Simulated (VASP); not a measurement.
# Sr2Ir (Fm-3m) in VASP: a series of runs, part 2 of 2

VASP 6.6.1. Earlier steps stand in the parts before.

### Step 3. Single point, PBEsol

This run uses another cell than the first one, of 32.26 Å³/atom, 1.027 times its volume.

The input, INCAR:

```
  ALGO = Normal
  EDIFF = 1E-6
  ENCUT = 520
  GGA = PS
  ISIF = 2
  ISMEAR = 1
  LASPH = True
  LCHARG = False
  LREAL = False
  LWAVE = False
  NBANDS = 22
  NELM = 60
  PREC = Accurate
  SIGMA = 0.1
```

The input, KPOINTS:

```
k-points
0
Gamma
  6 6 6
```

The input, POSCAR:

```
Sr2Ir
1.0
    0.0000000000      3.6440554373      3.6440554373
    3.6440554373      0.0000000000      3.6440554373
    3.6440554373      3.6440554373      0.0000000000
Sr Ir
2 1
Direct
    0.7500000000      0.7500000000      0.7500000000
    0.2500000000      0.2500000000      0.2500000000
    0.0000000000      0.0000000000      0.0000000000
```

Potentials or basis: VASP PAW PBE potentials, release 64 (Sr_sv, Ir).

Started as:

```console
cat potpaw_PBE.64/Sr_sv/POTCAR potpaw_PBE.64/Ir/POTCAR > POTCAR
mpirun -np 1 vasp_std > vasp.out
```

OUTCAR:

```text
EDIFF = 1E-6
   ENCUT = 520
   GGA = PS
   ISIF = 2
   ISMEAR = 1
   LASPH = True
   LREAL = False
   NELM = 60
   PREC = Accurate

 ion  position               nearest neighbor table
   1  0.750  0.750  0.750-   3 3.16   3 3.16   3 3.16   3 3.16   2 3.64   2 3.64   2 3.64   2 3.64
                             2 3.64   2 3.64
   2  0.250  0.250  0.250-   3 3.16   3 3.16   3 3.16   3 3.16   1 3.64   1 3.64   1 3.64   1 3.64
                             1 3.64   1 3.64
   3  0.000  0.000  0.000-   1 3.16   1 3.16   1 3.16   1 3.16   2 3.16   2 3.16   2 3.16   2 3.16

  LATTYP: Found a face centered cubic cell.
 ALAT       =     7.2881108746

  Lattice vectors:

 A1 = (   0.0000000000,   3.6440554373,   3.6440554373)
 A2 = (   3.6440554373,   0.0000000000,   3.6440554373)
 A3 = (   3.6440554373,   3.6440554373,   0.0000000000)

Analysis of symmetry for initial positions (statically):
=====================================================================
 Subroutine PRICEL returns:
[... 162 lines left out ...]
  free energy    TOTEN  =       -13.51411314 eV

  energy without entropy =      -13.50898563  energy(sigma->0) =      -13.51240397

 E-fermi :   2.5122     XC(G=0):  -9.1749

 val. band max:        2.5002897274   @ k =  -0.3333   0.1667   0.0000
 cond. band min:       2.5433618894   @ k =  -0.3333   0.5000   0.1667
 fundamental gap:      0.0430721621
 Fermi energy:         2.5122409584

 k-point     1 :       0.0000    0.0000    0.0000
  band No.  band energies     occupation
      1     -32.4456      2.00000
      2     -32.3324      2.00000
      3     -14.6768      2.00000
      4     -14.6768      2.00000
      5     -14.6768      2.00000
      6     -14.2931      2.00000
[... 389 lines left out ...]
     21       6.9995      0.00000
     22       7.2478      0.00000

------------------------ aborting loop because EDIFF is reached ----------------------------------------

  FORCE on cell =-STRESS in cart. coord.  units (eV):
  Direction    XX          YY          ZZ          XY          YZ          ZX
  --------------------------------------------------------------------------------------
  -------------------------------------------------------------------------------------
  Total       -1.3810087     -1.3810087     -1.3810087      0.0000000      0.0000000     -0.0000000
  in kB      -22.8624143    -22.8624143    -22.8624143      0.0000000      0.0000000     -0.0000000
  external PRESSURE =     -22.8624143 kB  Pullay stress =       0.0000000 kB

 VOLUME and BASIS-vectors are now :
 -----------------------------------------------------------------------------
  energy-cutoff  :      520.00
  volume of cell :       96.78
      direct lattice vectors                 reciprocal lattice vectors
     0.000000000  3.644055437  3.644055437    -0.137209768  0.137209768  0.137209768
     3.644055437  0.000000000  3.644055437     0.137209768 -0.137209768  0.137209768
     3.644055437  3.644055437  0.000000000     0.137209768  0.137209768 -0.137209768

 POSITION                                       TOTAL-FORCE (eV/Angst)
 -----------------------------------------------------------------------------------
      5.46608      5.46608      5.46608         0.000000     -0.000000      0.000000
      1.82203      1.82203      1.82203        -0.000000     -0.000000     -0.000000
      0.00000      0.00000      0.00000         0.000000      0.000000      0.000000
 -----------------------------------------------------------------------------------
    total drift:                               -0.000000     -0.000000      0.000000

  FREE ENERGIE OF THE ION-ELECTRON SYSTEM (eV)
  ---------------------------------------------------
  free  energy   TOTEN  =       -13.5141131362 eV

  energy  without entropy=      -13.5089856325  energy(sigma->0) =      -13.51240397
```

OSZICAR:

```text
N       E                     dE             d eps       ncg     rms          rms(c)
DAV:   1     0.199870489042E+03    0.19987E+03   -0.13048E+04   712   0.116E+03
DAV:   2     0.352519926597E+01   -0.19635E+03   -0.17815E+03   738   0.297E+02
DAV:   3    -0.127997950030E+02   -0.16325E+02   -0.15884E+02  1118   0.726E+01
DAV:   4    -0.138726220497E+02   -0.10728E+01   -0.10653E+01  1114   0.159E+01
DAV:   5    -0.138889332173E+02   -0.16311E-01   -0.16309E-01   986   0.145E+00    0.233E+01
DAV:   6    -0.136460213777E+02    0.24291E+00   -0.73530E-01  1004   0.329E+00    0.158E+01
DAV:   7    -0.137537898937E+02   -0.10777E+00   -0.23207E+00  1080   0.890E+00    0.313E+00
DAV:   8    -0.135110910077E+02    0.24270E+00   -0.99200E-01   948   0.452E+00    0.866E-01
DAV:   9    -0.135139101374E+02   -0.28191E-02   -0.32741E-02  1072   0.654E-01    0.601E-01
DAV:  10    -0.135142763085E+02   -0.36617E-03   -0.23969E-03   938   0.242E-01    0.225E-01
DAV:  11    -0.135141135357E+02    0.16277E-03   -0.95228E-04  1124   0.163E-01    0.478E-02
DAV:  12    -0.135141200775E+02   -0.65418E-05   -0.23965E-05   944   0.280E-02    0.169E-02
DAV:  13    -0.135141135231E+02    0.65543E-05   -0.48479E-05   854   0.295E-02    0.617E-03
DAV:  14    -0.135141131362E+02    0.38696E-06   -0.42288E-06   708   0.105E-02
   1 F= -.13514113E+02 E0= -.13512404E+02  d E =-.512750E-02
```

Run time: 37 s. Hardware: 1 thread of Intel Xeon Platinum 8559C (Emerald Rapids), shared host; peak memory 0.24 GiB.

Results:

```
Free energy            : -13.5141 eV
Pressure               : -2.3 GPa
Band gap on the k mesh : none (metal or under the smearing width)
```

Levels at points of the mesh, in eV from the Fermi level:
| k point | band 10 | band 11 | band 12 | band 13 | band 14 | band 15 | band 16 | band 17 | band 18 | band 19 |
| --- | --- | --- | --- | --- | --- | --- | --- | --- | --- | --- |
| (0.00, 0.00, 0.00) | -1.49 | -1.49 | -0.92 | -0.92 | -0.92 | 0.75 | 0.75 | 0.75 | 3.23 | 3.23 |
| (0.50, 0.00, 0.00) | -1.28 | -1.21 | -1.21 | -1.07 | -1.07 | -0.69 | 1.89 | 1.89 | 3.58 | 3.91 |
| (0.50, 0.50, 0.00) | -1.65 | -1.54 | -1.08 | -1.08 | -0.83 | -0.81 | 2.11 | 2.31 | 2.80 | 2.80 |

Caveat: the PAW data sets were made with another functional, which shifts forces and pressure a little. Spin-orbit coupling is left out, which matters for the levels of Ir.
